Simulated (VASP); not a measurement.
# AgI (Fm-3m): band edges, masses and strain, part 2 of 6

Wanted: where the band edges of AgI lie, how heavy the carriers are and how strain moves the gap. The start is a computed cell from the Materials Project.

VASP 6.6.1, plane waves and PAW; the level of theory is named at each step.

So far, least gap on mesh and path (eV): step 3 (bands on a dense mesh) 0.539.

## Step 4: Effective masses

Level of this step: LDA; plane waves and PAW (Ag, I) (VASP).

Masses follow from the curvature at each edge; two step lengths test the parabola and the numerical noise.

File INCAR:

```
SYSTEM = AgI
PREC = Accurate
ENCUT = 400
EDIFF = 1E-08
NELM = 100
ISMEAR = 0
SIGMA = 0.02
LREAL = .FALSE.
ALGO = Normal
GGA = CA
NBANDS = 15
LASPH = .TRUE.
LORBIT = 11
LWAVE = .FALSE.
LCHARG = .FALSE.
KPAR = 4
```

File POSCAR:

```
AgI
1.0
    0.0000000000      3.0845000000      3.0845000000
    3.0845000000      0.0000000000      3.0845000000
    3.0845000000      3.0845000000      0.0000000000
Ag I
1 1
Direct
    0.0000000000      0.0000000000      0.0000000000
    0.5000000000      0.5000000000      0.5000000000
```

File KPOINTS:

```
Automatic mesh
0
Gamma
8 8 8
0 0 0
```

File KPOINTS_OPT:

```
points round the band edges
26
Reciprocal
  0.5000000000   0.5000000000   0.5000000000 1
  0.5000000000   0.5000000000   0.0000000000 1
  0.5000000000   0.4960726926   0.4960726926 1
  0.5000000000   0.5039273074   0.5039273074 1
  0.4960726926   0.5000000000   0.4960726926 1
  0.5039273074   0.5000000000   0.5039273074 1
  0.4960726926   0.4960726926   0.5000000000 1
  0.5039273074   0.5039273074   0.5000000000 1
  0.5000000000   0.4852725973   0.4852725973 1
  0.5000000000   0.5147274027   0.5147274027 1
  0.4852725973   0.5000000000   0.4852725973 1
  0.5147274027   0.5000000000   0.5147274027 1
  0.4852725973   0.4852725973   0.5000000000 1
  0.5147274027   0.5147274027   0.5000000000 1
  0.5000000000   0.4960726926  -0.0039273074 1
  0.5000000000   0.5039273074   0.0039273074 1
  0.4960726926   0.5000000000  -0.0039273074 1
  0.5039273074   0.5000000000   0.0039273074 1
  0.4960726926   0.4960726926   0.0000000000 1
  0.5039273074   0.5039273074   0.0000000000 1
  0.5000000000   0.4852725973  -0.0147274027 1
  0.5000000000   0.5147274027   0.0147274027 1
  0.4852725973   0.5000000000  -0.0147274027 1
  0.5147274027   0.5000000000   0.0147274027 1
  0.4852725973   0.4852725973   0.0000000000 1
  0.5147274027   0.5147274027   0.0000000000 1
```

The projector-augmented-wave data sets are Ag and I (LDA family, release 64).

Launch:

```console
$ mpirun -np 4 vasp_std
```

The program printed:

```text
[... set-up lines as in an earlier step ...]
 entering main loop
       N       E                     dE             d eps       ncg     rms          rms(c)
[... 10 cycles as in an earlier step ...]
DAV:  11    -0.591260391405E+01   -0.12981E-05   -0.32258E-06  1122   0.105E-02    0.654E-03
DAV:  12    -0.591260375588E+01    0.15817E-06   -0.37802E-07   989   0.445E-03    0.266E-03
DAV:  13    -0.591260376079E+01   -0.49006E-08   -0.40092E-08  1108   0.134E-03
   1 F= -.59126038E+01 E0= -.59126038E+01  d E =-.114226E-32
 Start KPOINTS_OPT (optional k-point list driver)
k-point batch [1-26\26]
       N       E                     dE             ncg
DAV:   1     0.237453072206E+04   -0.10101E+05      812
DAV:   2     0.320056531682E+03   -0.20545E+04      913
DAV:   3     0.256923528141E+03   -0.63133E+02      969
DAV:   4     0.256096761265E+03   -0.82677E+00     1142
DAV:   5     0.256088504547E+03   -0.82567E-02     1032
DAV:   6     0.256088202892E+03   -0.30165E-03     1141
DAV:   7     0.256088191700E+03   -0.11192E-04     1039
DAV:   8     0.256088191230E+03   -0.47039E-06      941
DAV:   9     0.256088191209E+03   -0.20782E-07      935
DAV:  10     0.256088191207E+03   -0.14537E-08      873
```

The job ended after 4 s (4 MPI ranks of Intel Xeon 6975P-C (Granite Rapids), shared host; peak memory 0.58 GiB; 14 s of CPU time).

From OUTCAR (step 4):

```text
The static configuration has the point symmetry O_h .

 Found     29 irreducible k-points:

   NELECT =      18.0000    total number of electrons

 E-fermi :   4.4831

 k-point     1 :       0.0000    0.0000    0.0000
  band No.  band energies     occupation
    ...
      5       1.2003      2.00000
      6       1.2003      2.00000
      7       3.0456      2.00000
      8       3.0456      2.00000
      9       3.0456      2.00000
     10       5.0698      0.00000
     11      12.4442      0.00000
     12      12.4442      0.00000
     13      12.4442      0.00000
     14      13.4724      0.00000
    ...

 k-point     2 :       0.1250    0.0000    0.0000
  band No.  band energies     occupation
    ...
      5       1.2253      2.00000
      6       1.2253      2.00000
      7       2.3240      2.00000
      8       3.2724      2.00000
      9       3.2724      2.00000
     10       5.9630      0.00000
     11      11.3094      0.00000
     12      12.0257      0.00000
     13      12.0257      0.00000
     14      13.1108      0.00000
    ...

  Total       -1.9516861     -1.9516861     -1.9516861     -0.0000000     -0.0000000      0.0000000
  in kB      -53.2765675    -53.2765675    -53.2765675     -0.0000000     -0.0000000      0.0000000
  external PRESSURE =     -53.2765675 kB  Pullay stress =       0.0000000 kB

 POSITION                                       TOTAL-FORCE (eV/Angst)
 -----------------------------------------------------------------------------------
      0.00000      0.00000      0.00000         0.000000      0.000000      0.000000
      3.08450      3.08450      3.08450         0.000000     -0.000000      0.000000
 -----------------------------------------------------------------------------------
    total drift:                                0.000000      0.000000      0.000000

  FREE ENERGIE OF THE ION-ELECTRON SYSTEM (eV)
  ---------------------------------------------------
  free  energy   TOTEN  =        -5.9126037608 eV

  energy  without entropy=       -5.9126037608  energy(sigma->0) =       -5.91260376

[... 9 parts as in an earlier step ...]

[... 5 further parts left out ...]
```

This step gave:

```yaml
scf_cycles: 13
bands: 15
irreducible_k_points: 29
fermi_energy: 4.483 eV
pressure: -5.328 GPa
```

Central differences; holes have negative curvature. Effective masses along the Cartesian axes:

```tsv
edge	band from the gap	direction	step (Å⁻¹)	mass (electron masses)
VBM	-1	x	0.008	-3.222
VBM	-2	x	0.008	-0.2231
VBM	-1	y	0.008	-3.222
VBM	-2	y	0.008	-0.2231
VBM	-1	z	0.008	-3.222
VBM	-2	z	0.008	-0.2231
VBM	-1	x	0.03	-3.233
VBM	-2	x	0.03	-0.2241
VBM	-1	y	0.03	-3.233
VBM	-2	y	0.03	-0.2241
VBM	-1	z	0.03	-3.233
VBM	-2	z	0.03	-0.2241
CBM	1	x	0.008	0.2202
CBM	1	y	0.008	0.2202
CBM	1	z	0.008	0.4224
CBM	1	x	0.03	0.2206
CBM	1	y	0.03	0.2206
CBM	1	z	0.03	0.422
```

The run ends at a pressure of -5.33 GPa.

## Step 5: Bands with spin-orbit coupling

This step: LDA, spin-orbit coupling; plane waves and PAW (Ag, I) (VASP 6.6.1).

Spin-orbit coupling can split and shift the band edges, more so for heavy elements, so the bands are solved again with spinors.

File INCAR:

```
SYSTEM = AgI
PREC = Accurate
ENCUT = 400
EDIFF = 1E-06
NELM = 100
ISMEAR = 0
SIGMA = 0.02
LREAL = .FALSE.
ALGO = Normal
GGA = CA
LNONCOLLINEAR = .TRUE.
MAGMOM = 0 0 0 0 0 0
NBANDS = 30
GGA_COMPAT = .FALSE.
LASPH = .TRUE.
LSORBIT = .TRUE.
LMAXMIX = 4
LORBIT = 11
LWAVE = .FALSE.
LCHARG = .FALSE.
KPAR = 4
ISIF = 2
```

POSCAR is that of step 4.

KPOINTS is that of step 4.

File KPOINTS_OPT:

```
Line mode
16
Line-mode
Reciprocal
  0.00000000   0.00000000   0.00000000 GAMMA
  0.50000000   0.00000000   0.50000000 X

  0.50000000   0.00000000   0.50000000 X
  0.50000000   0.25000000   0.75000000 W

  0.50000000   0.25000000   0.75000000 W
  0.37500000   0.37500000   0.75000000 K

  0.37500000   0.37500000   0.75000000 K
  0.00000000   0.00000000   0.00000000 GAMMA

  0.00000000   0.00000000   0.00000000 GAMMA
  0.50000000   0.50000000   0.50000000 L

  0.50000000   0.50000000   0.50000000 L
  0.62500000   0.25000000   0.62500000 U

  0.62500000   0.25000000   0.62500000 U
  0.50000000   0.25000000   0.75000000 W

  0.50000000   0.25000000   0.75000000 W
  0.50000000   0.50000000   0.50000000 L

  0.50000000   0.50000000   0.50000000 L
  0.37500000   0.37500000   0.75000000 K

  0.62500000   0.25000000   0.62500000 U
  0.50000000   0.00000000   0.50000000 X
```

Launch:

```console
$ mpirun -np 4 vasp_ncl
```

The program printed:

```text
[... set-up lines as in an earlier step ...]
 entering main loop
       N       E                     dE             d eps       ncg     rms          rms(c)
DAV:   1     0.859155630371E+02    0.85916E+02   -0.67014E+03  1764   0.841E+02
DAV:   2    -0.213592347544E+01   -0.88051E+02   -0.83613E+02  1976   0.200E+02
DAV:   3    -0.611421535975E+01   -0.39783E+01   -0.39499E+01  2052   0.416E+01
DAV:   4    -0.617703684136E+01   -0.62821E-01   -0.62812E-01  2192   0.533E+00
DAV:   5    -0.617770123852E+01   -0.66440E-03   -0.66439E-03  2054   0.530E-01    0.624E+00
DAV:   6    -0.608109859114E+01    0.96603E-01   -0.25853E-01  1926   0.745E+00    0.426E+00
DAV:   7    -0.607931131729E+01    0.17873E-02   -0.42287E-02  1988   0.126E+00    0.238E+00
DAV:   8    -0.607774902673E+01    0.15623E-02   -0.21006E-03  1976   0.431E-01    0.869E-01
DAV:   9    -0.607752708905E+01    0.22194E-03   -0.22507E-04  2026   0.106E-01    0.983E-02
DAV:  10    -0.607751402326E+01    0.13066E-04   -0.61081E-05  2048   0.946E-02    0.305E-02
DAV:  11    -0.607751507145E+01   -0.10482E-05   -0.34466E-06  1926   0.168E-02    0.162E-02
DAV:  12    -0.607751598031E+01   -0.90886E-06   -0.18514E-06  1954   0.128E-02
   1 F= -.60775160E+01 E0= -.60775160E+01  d E =-.292477E-12  mag=     0.0000     0.0000     0.0000
 Start KPOINTS_OPT (optional k-point list driver)
k-point batch [1-29\160]
       N       E                     dE             ncg
DAV:   1     0.289341609874E+04   -0.75086E+04     1788
DAV:   2     0.340608701249E+03   -0.25528E+04     1950
DAV:   3     0.231990041630E+03   -0.10862E+03     2152
DAV:   4     0.230228185307E+03   -0.17619E+01     2256
DAV:   5     0.230213150915E+03   -0.15034E-01     2134
DAV:   6     0.230212693966E+03   -0.45695E-03     2298
DAV:   7     0.230212678143E+03   -0.15823E-04     1918
DAV:   8     0.230212677456E+03   -0.68698E-06     1550
[...]
k-point batch [146-160\160]
       N       E                     dE             ncg
DAV:   1     0.793155750654E+04   -0.62477E+04      900
DAV:   2     0.665363970634E+04   -0.12779E+04     1008
DAV:   3     0.660319591604E+04   -0.50444E+02     1100
DAV:   4     0.660237502747E+04   -0.82089E+00     1116
DAV:   5     0.660237031415E+04   -0.47133E-02     1128
DAV:   6     0.660237020670E+04   -0.10744E-03     1152
DAV:   7     0.660237020444E+04   -0.22642E-05      986
DAV:   8     0.660237020437E+04   -0.69295E-07      718
```

Run time: 34 s. Hardware: 4 MPI ranks; peak memory 1.1 GiB.

From OUTCAR (step 5):

```text
   k-points           NKPTS =     29   k-points in BZ     NKDIM =     29   number of bands    NBANDS=     30

   NELECT =      18.0000    total number of electrons

 E-fermi :   4.6581

 k-point     1 :       0.0000    0.0000    0.0000
  band No.  band energies     occupation
    ...
     14       2.2816      1.00000
     15       3.4038      1.00000
     16       3.4038      1.00000
     17       3.4038      1.00000
     18       3.4038      1.00000
     19       5.0719      0.00000
     20       5.0719      0.00000
     21      12.4047      0.00000
     22      12.4047      0.00000
     23      12.4047      0.00000
    ...

  Total       -1.9240619     -1.9240619     -1.9240619      0.0000000      0.0000000      0.0000000
  in kB      -52.5224901    -52.5224901    -52.5224901      0.0000000      0.0000000      0.0000000
  external PRESSURE =     -52.5224901 kB  Pullay stress =       0.0000000 kB

 POSITION                                       TOTAL-FORCE (eV/Angst)
 -----------------------------------------------------------------------------------
      0.00000      0.00000      0.00000         0.000000      0.000000      0.000000
      3.08450      3.08450      3.08450         0.000000      0.000000     -0.000000
 -----------------------------------------------------------------------------------
    total drift:                               -0.000000      0.000000      0.000000

  FREE ENERGIE OF THE ION-ELECTRON SYSTEM (eV)
  ---------------------------------------------------
  free  energy   TOTEN  =        -6.0775159803 eV

  energy  without entropy=       -6.0775159803  energy(sigma->0) =       -6.07751598

 Spin-Orbit-Coupling matrix elements
 Ion:    1  E_soc:     -0.0429047
 Ion:    2  E_soc:     -0.2895132

 magnetization (x)
# of ion       s       p       d       tot
------------------------------------------
    1        0.000   0.000   0.000   0.000
    2        0.000   0.000   0.000   0.000
--------------------------------------------------
tot          0.000   0.000   0.000   0.000

 magnetization (y)
# of ion       s       p       d       tot
------------------------------------------
    1        0.000   0.000  -0.000  -0.000
    2        0.000   0.000   0.000   0.000
--------------------------------------------------
tot          0.000   0.000  -0.000   0.000

 magnetization (z)
# of ion       s       p       d       tot
------------------------------------------
    1       -0.000  -0.000   0.000  -0.000
    2       -0.000  -0.000   0.000  -0.000
--------------------------------------------------
tot         -0.000  -0.000   0.000  -0.000

[... 7 parts as in an earlier step ...]

[... 9 further parts left out ...]
```

Numbers from this step:

| Item | Value |
| --- | --- |
| SCF cycles | 12 |
| bands | 30 |
| free energy (TOTEN) | -6.078 eV |
| Fermi energy | 4.658 eV |
| pressure | -5.252 GPa |
| least gap on mesh and path | 0.2885 eV |
| least direct gap on mesh and path | 1.668 eV |
| conduction bottom at k | 0.5, 0, 0.5 |

The spin moment in the PAW sphere vanishes on all atoms.

On-site spin-orbit energy by atom:

```tsv
atom	on-site spin-orbit energy (eV)
Ag1	-0.043
I2	-0.290
```

The electronic bands at the labelled points (eV, zero at the valence-band top; v1 is the highest filled band, c1 the lowest empty one):

```tsv
point	v4	v3	v2	v1	c1	c2	c3	c4
Γ	-1.17	-1.17	-1.17	-1.17	0.50	0.50	7.83	7.83
0.53 of the way	-2.02	-2.02	-1.61	-1.61	2.23	2.23	5.76	5.76
X	-2.76	-2.76	-2.29	-2.29	0.29	0.29	5.31	5.31
0.47 of the way	-2.58	-2.58	-2.21	-2.21	1.16	1.16	5.60	5.60
W	-2.55	-2.55	-2.15	-2.15	2.68	2.68	5.54	5.54
0.47 of the way	-2.56	-2.56	-1.87	-1.87	2.24	2.24	5.70	5.70
K	-2.55	-2.55	-1.48	-1.48	1.71	1.71	5.68	5.68
0.47 of the way	-1.95	-1.95	-0.30	-0.30	3.69	3.69	4.52	4.52
Γ	-1.17	-1.17	-1.17	-1.17	0.50	0.50	7.83	7.83
0.53 of the way	-1.02	-1.02	-0.50	-0.50	2.72	2.72	5.55	5.55
L	-0.50	-0.50	0.00	0.00	2.99	2.99	4.93	4.93
0.53 of the way	-1.54	-1.54	-0.73	-0.73	2.91	2.91	4.62	4.62
U	-2.55	-2.55	-1.48	-1.48	1.71	1.71	5.68	5.68
0.47 of the way	-2.56	-2.56	-1.80	-1.80	2.14	2.14	5.71	5.71
W	-2.55	-2.55	-2.15	-2.15	2.68	2.68	5.54	5.54
0.47 of the way	-1.71	-1.71	-1.04	-1.04	3.10	3.10	4.42	4.42
L	-0.50	-0.50	0.00	0.00	2.99	2.99	4.93	4.93
0.53 of the way	-1.54	-1.54	-0.73	-0.73	2.91	2.91	4.62	4.62
K	-2.55	-2.55	-1.48	-1.48	1.71	1.71	5.68	5.68
jump to U	-2.55	-2.55	-1.48	-1.48	1.71	1.71	5.68	5.68
0.47 of the way	-2.58	-2.58	-2.07	-2.07	0.83	0.83	5.48	5.48
X	-2.76	-2.76	-2.29	-2.29	0.29	0.29	5.31	5.31
```

Of the projections kept (Ag, I), the largest for each band there; the rest of the weight can lie on other orbitals:

```tsv
point	v4	v3	v2	v1	c1	c2	c3	c4
Γ	I 0.96	I 0.96	I 0.96	I 0.96	Ag 0.64	Ag 0.64	I 0.63	I 0.63
X	Ag 0.98	Ag 0.98	I 0.91	I 0.91	Ag 0.87	Ag 0.87	Ag 0.57	Ag 0.57
W	Ag 0.76	Ag 0.76	Ag 0.77	Ag 0.77	Ag 0.57	Ag 0.57	Ag 0.70	Ag 0.70
K	Ag 0.87	Ag 0.87	I 0.52	I 0.52	Ag 0.71	Ag 0.71	I 0.63	I 0.63
Γ	I 0.96	I 0.96	I 0.96	I 0.96	Ag 0.64	Ag 0.64	I 0.63	I 0.63
L	I 0.52	I 0.52	I 0.61	I 0.61	Ag 0.51	Ag 0.51	Ag 0.68	Ag 0.68
```

## Step 6: Effective masses with spin-orbit coupling

The masses are taken again with the coupling, at the edges of the step before.

Changes to INCAR since step 5:

```diff
@@ -3,3 +3,3 @@
 ENCUT = 400
-EDIFF = 1E-06
+EDIFF = 1E-08
 NELM = 100
@@ -21,2 +21 @@
 KPAR = 4
-ISIF = 2
```

POSCAR is that of step 5.

KPOINTS is that of step 5.

File KPOINTS_OPT:

```
points round the band edges
26
Reciprocal
  0.5000000000   0.5000000000   0.5000000000 1
  0.5000000000   0.0000000000   0.5000000000 1
  0.5000000000   0.4960726926   0.4960726926 1
  0.5000000000   0.5039273074   0.5039273074 1
  0.4960726926   0.5000000000   0.4960726926 1
  0.5039273074   0.5000000000   0.5039273074 1
  0.4960726926   0.4960726926   0.5000000000 1
  0.5039273074   0.5039273074   0.5000000000 1
  0.5000000000   0.4852725973   0.4852725973 1
  0.5000000000   0.5147274027   0.5147274027 1
  0.4852725973   0.5000000000   0.4852725973 1
  0.5147274027   0.5000000000   0.5147274027 1
  0.4852725973   0.4852725973   0.5000000000 1
  0.5147274027   0.5147274027   0.5000000000 1
  0.5000000000  -0.0039273074   0.4960726926 1
  0.5000000000   0.0039273074   0.5039273074 1
  0.4960726926   0.0000000000   0.4960726926 1
  0.5039273074   0.0000000000   0.5039273074 1
  0.4960726926  -0.0039273074   0.5000000000 1
  0.5039273074   0.0039273074   0.5000000000 1
  0.5000000000  -0.0147274027   0.4852725973 1
  0.5000000000   0.0147274027   0.5147274027 1
  0.4852725973   0.0000000000   0.4852725973 1
  0.5147274027   0.0000000000   0.5147274027 1
  0.4852725973  -0.0147274027   0.5000000000 1
  0.5147274027   0.0147274027   0.5000000000 1
```

Launch:

```console
$ mpirun -np 4 vasp_ncl
```

The program printed:

```text
[... set-up lines as in an earlier step ...]
 entering main loop
       N       E                     dE             d eps       ncg     rms          rms(c)
[... 10 cycles as in an earlier step ...]
DAV:  11    -0.607751507150E+01   -0.10482E-05   -0.34472E-06  1950   0.168E-02    0.162E-02
DAV:  12    -0.607751598054E+01   -0.90904E-06   -0.18539E-06  1976   0.128E-02    0.667E-03
DAV:  13    -0.607751577122E+01    0.20932E-06   -0.35714E-07  1896   0.534E-03    0.333E-03
DAV:  14    -0.607751577086E+01    0.35857E-09   -0.41000E-08  2004   0.122E-03
   1 F= -.60775158E+01 E0= -.60775158E+01  d E =-.338579E-12  mag=     0.0000     0.0000     0.0000
 Start KPOINTS_OPT (optional k-point list driver)
k-point batch [1-26\26]
       N       E                     dE             ncg
DAV:   1     0.261291639630E+04   -0.95723E+04     1568
DAV:   2     0.329126638733E+03   -0.22838E+04     1762
DAV:   3     0.229221191052E+03   -0.99905E+02     1902
DAV:   4     0.227730791366E+03   -0.14904E+01     1926
DAV:   5     0.227715865316E+03   -0.14926E-01     1936
DAV:   6     0.227715365029E+03   -0.50029E-03     2002
DAV:   7     0.227715344893E+03   -0.20137E-04     1924
DAV:   8     0.227715343957E+03   -0.93568E-06     1752
DAV:   9     0.227715343912E+03   -0.44859E-07     1512
DAV:  10     0.227715343909E+03   -0.26684E-08     1262
```

The job ended after 15 s (4 MPI ranks; peak memory 1 GiB; 58 s of CPU time).

OUTCAR, selected parts (step 6):

```text
   NELECT =      18.0000    total number of electrons

 E-fermi :   4.6581

 k-point     1 :       0.0000    0.0000    0.0000
  band No.  band energies     occupation
    ...
     14       2.2821      1.00000
     15       3.4043      1.00000
     16       3.4043      1.00000
     17       3.4043      1.00000
     18       3.4043      1.00000
     19       5.0719      0.00000
     20       5.0719      0.00000
     21      12.4048      0.00000
     22      12.4048      0.00000
     23      12.4048      0.00000
    ...

  Total       -1.9268739     -1.9268739     -1.9268739      0.0000000      0.0000000     -0.0000000
  in kB      -52.5992495    -52.5992495    -52.5992495      0.0000000      0.0000000     -0.0000000
  external PRESSURE =     -52.5992495 kB  Pullay stress =       0.0000000 kB

 POSITION                                       TOTAL-FORCE (eV/Angst)
 -----------------------------------------------------------------------------------
      0.00000      0.00000      0.00000         0.000000      0.000000      0.000000
      3.08450      3.08450      3.08450        -0.000000     -0.000000     -0.000000
 -----------------------------------------------------------------------------------
    total drift:                               -0.000000      0.000000      0.000000

  FREE ENERGIE OF THE ION-ELECTRON SYSTEM (eV)
  ---------------------------------------------------
  free  energy   TOTEN  =        -6.0775157709 eV

  energy  without entropy=       -6.0775157709  energy(sigma->0) =       -6.07751577

 Spin-Orbit-Coupling matrix elements
 Ion:    1  E_soc:     -0.0429058
 Ion:    2  E_soc:     -0.2895092

 magnetization (x)
# of ion       s       p       d       tot
------------------------------------------
    1        0.000   0.000  -0.000   0.000
    2        0.000   0.000   0.000   0.000
--------------------------------------------------
tot          0.000   0.000  -0.000   0.000

 magnetization (y)
# of ion       s       p       d       tot
------------------------------------------
    1        0.000  -0.000   0.000   0.000
    2        0.000   0.000   0.000   0.000
--------------------------------------------------
tot          0.000  -0.000   0.000   0.000

 magnetization (z)
# of ion       s       p       d       tot
------------------------------------------
    1        0.000   0.000   0.000   0.000
    2        0.000   0.000   0.000   0.000
--------------------------------------------------
tot          0.000   0.000   0.000   0.000

[... 9 parts as in an earlier step ...]

[... 8 further parts left out ...]
```

Numbers from this step:

| Quantity | Value |
| --- | --- |
| SCF cycles | 14 |
| pressure | -5.260 GPa |

The spin moment in the PAW sphere vanishes on all atoms.

On-site spin-orbit energy by atom:

```tsv
atom	on-site spin-orbit energy (eV)
Ag1	-0.043
I2	-0.290
```

Central differences; holes have negative curvature. Effective masses along the Cartesian axes:

```tsv
edge	band from the gap	direction	step (Å⁻¹)	mass (electron masses)
VBM	-1	x	0.008	-0.3754
VBM	-2	x	0.008	-0.3754
VBM	-1	y	0.008	-0.3754
VBM	-2	y	0.008	-0.3754
VBM	-1	z	0.008	-0.3754
VBM	-2	z	0.008	-0.3754
VBM	-1	x	0.03	-0.3811
VBM	-2	x	0.03	-0.3811
VBM	-1	y	0.03	-0.3811
VBM	-2	y	0.03	-0.3811
VBM	-1	z	0.03	-0.3811
VBM	-2	z	0.03	-0.3811
CBM	1	x	0.008	0.2188
CBM	2	x	0.008	0.2188
CBM	1	y	0.008	0.4227
CBM	2	y	0.008	0.4227
CBM	1	z	0.008	0.2188
CBM	2	z	0.008	0.2188
CBM	1	x	0.03	0.2192
CBM	2	x	0.03	0.2192
CBM	1	y	0.03	0.4223
CBM	2	y	0.03	0.4223
CBM	1	z	0.03	0.2192
CBM	2	z	0.03	0.2192
```

(Continued in part 3 of 6.)

[Lines on the potential files, build, host, timing and source positions are cut from VASP's logs without a mark.]

[Logs are printed without paths, hosts, clocks, repeated set-up lines and the standing remarks that a program may print on its own settings, such as how far it seeks lower states.]

[Hosts, paths, dates, database ids (printed as entryN), source tags and the programs' standing remarks are cut or masked in the printed files.]

[In band tables of VASP the shares of atoms and orbitals are scaled to a sum of 1 inside the atoms' spheres.]

[Gaps and slopes under strain along one axis are those of the sampled path and mesh points; where strain splits equal valleys, another of them can be the edge.]
